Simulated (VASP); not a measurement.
# Sb2Os (Pnnm) in VASP: electric field gradients with PBE

Aim: the electric field gradients of Sb2Os with PBE.

All numbers are computed with VASP 6.6.1; they aren't measurements. Logs are shortened: lines on timing, memory, paths and dates and some standing lists are left out, and cuts for length are marked.

## Step 1: The crystal as given

It takes space group Pnnm (No. 58, orthorhombic). The conventional cell has a = 5.938 Å, b = 6.696 Å, c = 3.204 Å, α = 90.00°, β = 90.00°, γ = 90.00°. Sb (site symmetry m) has 3 Os at 2.63 to 2.66 Å and 1 Sb at 2.86 Å as nearest neighbours. Around Os (site symmetry 2/m) lie 6 Sb at 2.63 to 2.66 Å.

## Step 2: Electric field gradients, PBE

Contents of INCAR:

```
SYSTEM = Sb2Os
ALGO = Fast
EDIFF = 1E-8
ENCUT = 520
GGA = PE
ISIF = 2
ISMEAR = -1
LASPH = .TRUE.
LCHARG = .FALSE.
LEFG = .TRUE.
LREAL = .FALSE.
LWAVE = .FALSE.
NBANDS = 27
NELM = 100
PREC = Accurate
SIGMA = 0.03
```

Contents of KPOINTS:

```
k-points
0
G
  5 4 9
  0 0 0
```

Contents of POSCAR:

```
Sb2Os
1.0
    5.9381000000      0.0000000000      0.0000000000
    0.0000000000      6.6961000000      0.0000000000
    0.0000000000      0.0000000000      3.2044000000
Sb Os
4 2
Direct
    0.1804500000      0.3588900000      0.0000000000
    0.8195500000      0.6411100000      0.0000000000
    0.6804500000      0.1411100000      0.5000000000
    0.3195500000      0.8588900000      0.5000000000
    0.0000000000      0.0000000000      0.0000000000
    0.5000000000      0.5000000000      0.5000000000
```

Potentials or basis: VASP PAW PBE potentials, release 64 (Sb, Os).

Run with:

```
cat potpaw_PBE.64/Sb/POTCAR potpaw_PBE.64/Os/POTCAR > POTCAR
mpirun -np 1 vasp_std > vasp.out
```

OUTCAR:

```text
SYSTEM = Sb2Os
   EDIFF = 1E-8
   ENCUT = 520
   GGA = PE
   ISIF = 2
   ISMEAR = -1
   LASPH = .TRUE.
   LREAL = .FALSE.
   NELM = 100
   PREC = Accurate

 ion  position               nearest neighbor table
   1  0.180  0.359  0.000-   5 2.63   6 2.66   6 2.66   2 2.86   3 3.68   3 3.68   3 3.68   3 3.68

   2  0.820  0.641  0.000-   5 2.63   6 2.66   6 2.66   1 2.86   4 3.68   4 3.68   4 3.68   4 3.68

   3  0.680  0.141  0.500-   6 2.63   5 2.66   5 2.66   4 2.86   1 3.68   1 3.68   1 3.68   1 3.68

   4  0.320  0.859  0.500-   6 2.63   5 2.66   5 2.66   3 2.86   2 3.68   2 3.68   2 3.68   2 3.68

   5  0.000  0.000  0.000-   1 2.63   2 2.63   3 2.66   4 2.66   3 2.66   4 2.66
   6  0.500  0.500  0.500-   3 2.63   4 2.63   1 2.66   2 2.66   1 2.66   2 2.66

  LATTYP: Found a simple orthorhombic cell.
 ALAT       =     3.2044000000
 B/A-ratio  =     1.8531082262
 C/A-ratio  =     2.0896579703

  Lattice vectors:

 A1 = (   0.0000000000,   0.0000000000,   3.2044000000)
 A2 = (   5.9381000000,   0.0000000000,   0.0000000000)
 A3 = (   0.0000000000,   6.6961000000,   0.0000000000)

Analysis of symmetry for initial positions (statically):
=====================================================================
 Subroutine PRICEL returns:
 Original cell was already a primitive cell.

 Routine SETGRP: Setting up the symmetry group for a
 simple orthorhombic supercell.

 Subroutine GETGRP returns: Found  8 space group operations
 (whereof  4 operations were pure point group operations)
 out of a pool of  8 trial point group operations.

The static configuration has the point symmetry C_2h.
 The point group associated with its full space group is D_2h.

Analysis of symmetry for dynamics (positions and initial velocities):
=====================================================================
 Subroutine PRICEL returns:
 Original cell was already a primitive cell.

 Routine SETGRP: Setting up the symmetry group for a
 simple orthorhombic supercell.

 Subroutine GETGRP returns: Found  8 space group operations
 (whereof  4 operations were pure point group operations)
 out of a pool of  8 trial point group operations.

The dynamic configuration has the point symmetry C_2h.
 The point group associated with its full space group is D_2h.

 Subroutine INISYM returns: Found  8 space group operations
 (whereof  4 operations are pure point group operations),
 and found     1 'primitive' translations

----------------------------------------------------------------------------------------

                                     Primitive cell

  volume of cell :     127.4137

  direct lattice vectors                    reciprocal lattice vectors
     5.938100000  0.000000000  0.000000000     0.168404035  0.000000000  0.000000000
     0.000000000  6.696100000  0.000000000     0.000000000  0.149340661  0.000000000
     0.000000000  0.000000000  3.204400000     0.000000000  0.000000000  0.312070903

  length of vectors
     5.938100000  6.696100000  3.204400000     0.168404035  0.149340661  0.312070903

  position of ions in fractional coordinates (direct lattice)
     0.180450000  0.358890000  0.000000000
     0.819550000  0.641110000  0.000000000
     0.680450000  0.141110000  0.500000000
     0.319550000  0.858890000  0.500000000
     0.000000000  0.000000000  0.000000000
     0.500000000  0.500000000  0.500000000

  ion indices of the primitive-cell ions
   primitive index   ion index
                 1           1
                 2           2
                 3           3
                 4           4
                 5           5
                 6           6

----------------------------------------------------------------------------------------

 KPOINTS: k-points

Automatic generation of k-mesh.
 Grid dimensions read from file:
 generate k-points for:    5    4    9

 Generating k-lattice:
[... 60 lines left out ...]
   ENCUT  =  520.0 eV  38.22 Ry    6.18 a.u.  11.04 12.45  5.96*2*pi/ulx,y,z
   NELM   =    100;   NELMIN=  2; NELMDL= -5     # of ELM steps
   EDIFF  = 0.1E-07   stopping-criterion for ELM
   LREAL  =      F    real-space projection
   EDIFFG = 0.1E-06   stopping-criterion for IOM
   NSW    =      0    number of steps for IOM
   IBRION =     -1    ionic relax: 0-MD 1-quasi-New 2-CG
   NFREE  =      0    steps in history (QN), initial steepest desc. (CG)
   ISIF   =      2    stress and relaxation
   ISYM   =      2    0-nonsym 1-usesym 2-fastsym
   POTIM  = 0.5000    time-step for ionic-motion
   TEBEG  =    0.0;   TEEND  =   0.0 temperature during run
   PSTRESS=    0.0 pullay stress
   NELECT =      36.0000    total number of electrons
   NUPDOWN=      -1.0000    fix difference up-down
   EMIN   =  10.00;   EMAX   =-10.00  energy-range for DOS
   EFERMI =   0.00;   METHOD = LEGACY
   ISMEAR =    -1;   SIGMA  =   0.03  broadening in eV -4-tet -1-fermi 0-gaus
   EFERMI_NEDOS =   21; number of points for ismear=-14 and -15
   IALGO  =     68    algorithm
   IMIX   =      4    mixing-type and parameters
     AMIX     =   0.40;   BMIX     =  1.00
     AMIX_MAG =   1.60;   BMIX_MAG =  1.00
  volume/ion in A,a.u.               =      21.24       143.31
  Fermi-wavevector in a.u.,A,eV,Ry     =   1.074246  2.030030 15.701174  1.154004
  Thomas-Fermi vector in A             =   2.210068
   LORBIT       =      0    0 simple, 1 ext, 2 COOP (PROOUT), +10 PAW based schemes
   GGA     = PE    functional components
   LHFCALC =     F    Hartree Fock is set to
   AEXX    =    0.0000 exact exchange contribution
   IVDW    =     0    specifies the selected vdW correction
   LEPSILON=     F    determine dielectric tensor
   LRPA    =     F    only Hartree local field effects (RPA)
 non-spin polarized calculation
 RMM-DIIS sequential band-by-band and
  energy-cutoff  :      520.00
  volume of cell :      127.41
 maximum number of plane-waves:      3457
 NGX is ok and might be reduce to    48
   NGX = 23   NGY = 25   NGZ = 11

 number of electron      36.0000001 magnetization

 Free energy of the ion-electron system (eV)
  ---------------------------------------------------
  ext. energy  EPLUGINS =         0.00000000
  ---------------------------------------------------
  free energy    TOTEN  =       -39.05281273 eV

  energy without entropy =      -39.05280741  energy(sigma->0) =      -39.05281007

 E-fermi :   8.9157     XC(G=0): -11.2536

 val. band max:        8.6272979522   @ k =   0.0000   0.5000   0.2222
 cond. band min:       9.1520086163   @ k =   0.0000   0.0000   0.2222
 fundamental gap:      0.5247106641
 Fermi energy:         8.9156686920

 k-point     1 :       0.0000    0.0000    0.0000
  band No.  band energies     occupation
      1      -3.9120      2.00000
      2      -1.7164      2.00000
      3      -0.6715      2.00000
      4      -0.2423      2.00000
      5       2.2484      2.00000
      6       3.2860      2.00000
[... 709 lines left out ...]
     26      13.6821      0.00000
     27      14.4728      0.00000

 [... further k-points ...]

------------------------ aborting loop because EDIFF is reached ----------------------------------------

  FORCE on cell =-STRESS in cart. coord.  units (eV):
  Direction    XX          YY          ZZ          XY          YZ          ZX
  --------------------------------------------------------------------------------------
  -------------------------------------------------------------------------------------
  Total        4.6797674      3.7209019      3.9824409      0.0000000      0.0000000      0.0000000
  in kB       58.8462364     46.7888795     50.0776290      0.0000000      0.0000000      0.0000000
  external PRESSURE =      51.9042483 kB  Pullay stress =       0.0000000 kB

 VOLUME and BASIS-vectors are now :
 -----------------------------------------------------------------------------
  energy-cutoff  :      520.00
  volume of cell :      127.41
      direct lattice vectors                 reciprocal lattice vectors
     5.938100000  0.000000000  0.000000000     0.168404035  0.000000000  0.000000000
     0.000000000  6.696100000  0.000000000     0.000000000  0.149340661  0.000000000
     0.000000000  0.000000000  3.204400000     0.000000000  0.000000000  0.312070903

 POSITION                                       TOTAL-FORCE (eV/Angst)
 -----------------------------------------------------------------------------------
      1.07153      2.40316      0.00000        -0.049531     -0.156468      0.000000
      4.86657      4.29294      0.00000         0.049531      0.156468      0.000000
      4.04058      0.94489      1.60220        -0.049531      0.156468     -0.000000
      1.89752      5.75121      1.60220         0.049531     -0.156468      0.000000
      0.00000      0.00000      0.00000         0.000000     -0.000000      0.000000
      2.96905      3.34805      1.60220         0.000000     -0.000000      0.000000
 -----------------------------------------------------------------------------------
    total drift:                               -0.000000     -0.000000     -0.000000

  FREE ENERGIE OF THE ION-ELECTRON SYSTEM (eV)
  ---------------------------------------------------
  free  energy   TOTEN  =       -39.0528127253 eV

  energy  without entropy=      -39.0528074112  energy(sigma->0) =      -39.05281007

 Electric field gradients (V/A^2)
---------------------------------------------------------------------
 ion       V_xx      V_yy      V_zz      V_xy      V_xz      V_yz
---------------------------------------------------------------------
   1     -52.636  -125.915   178.552  -122.849     0.000    -0.000
   2     -52.636  -125.915   178.552  -122.849     0.000    -0.000
   3     -52.636  -125.915   178.552   122.849    -0.000    -0.000
   4     -52.636  -125.915   178.552   122.849    -0.000     0.000
   5    -102.900  -214.067   316.967   -25.213     0.000     0.000
   6    -102.900  -214.067   316.967    25.213    -0.000    -0.000
---------------------------------------------------------------------

 Electric field gradients after diagonalization (V/A^2)
 (convention: |V_zz| > |V_xx| > |V_yy|)
----------------------------------------------------------------------
 ion       V_xx      V_yy      V_zz     asymmetry (V_yy - V_xx)/ V_zz
----------------------------------------------------------------------
   1     178.552    38.921  -217.472       0.642
   2     178.552    38.921  -217.472       0.642
   3     178.552    38.921  -217.472       0.642
   4     178.552    38.921  -217.472       0.642
   5    -219.518   -97.449   316.967       0.385
   6    -219.518   -97.449   316.967       0.385
----------------------------------------------------------------------

           NMR quadrupolar parameters

 Cq : quadrupolar parameter    Cq=e*Q*V_zz/h
 eta: asymmetry parameters     (V_yy - V_xx)/ V_zz
 Q  : nuclear electric quadrupole moment in mb (millibarn)
----------------------------------------------------------------------
 ion       Cq(MHz)       eta       Q (mb)
----------------------------------------------------------------------
   1      -0.526       0.642       1.000
   2      -0.526       0.642       1.000
   3      -0.526       0.642       1.000
   4      -0.526       0.642       1.000
   5       0.766       0.385       1.000
   6       0.766       0.385       1.000
----------------------------------------------------------------------
```

It took 3.1 min on 1 thread of Intel Xeon Platinum 8259CL at 2.50GHz (Skylake/Cascade Lake), shared host; peak memory 0.31 GiB.

Results:

```
Free energy            : -39.0528 eV
Pressure               : 5.2 GPa
Largest force          : 0.164 eV/Å
Band gap on the k mesh : 0.52 eV, indirect (least direct gap 0.86 eV)
```

Forces on the atoms (eV/Å):
```
Sb  -0.050 -0.156  0.000
Sb   0.050  0.156  0.000
Sb  -0.050  0.156  0.000
Sb   0.050 -0.156  0.000
Os   0.000  0.000  0.000
Os   0.000  0.000  0.000
```

Stress tensor (GPa, compression positive):
```
5.88 0.00 0.00
0.00 4.68 0.00
0.00 0.00 5.01
```

Electric field gradients, principal values (V/Å²):
```csv
atom,Vxx,Vyy,Vzz
1 Sb,38.921,178.552,-217.472
2 Sb,38.921,178.552,-217.472
3 Sb,38.921,178.552,-217.472
4 Sb,38.921,178.552,-217.472
5 Os,-97.449,-219.518,316.967
6 Os,-97.449,-219.518,316.967
```

Caveat: spin-orbit coupling is left out, which moves the levels of the heavy elements; an odd mesh through Γ misses points on the zone boundary, where band edges often lie.
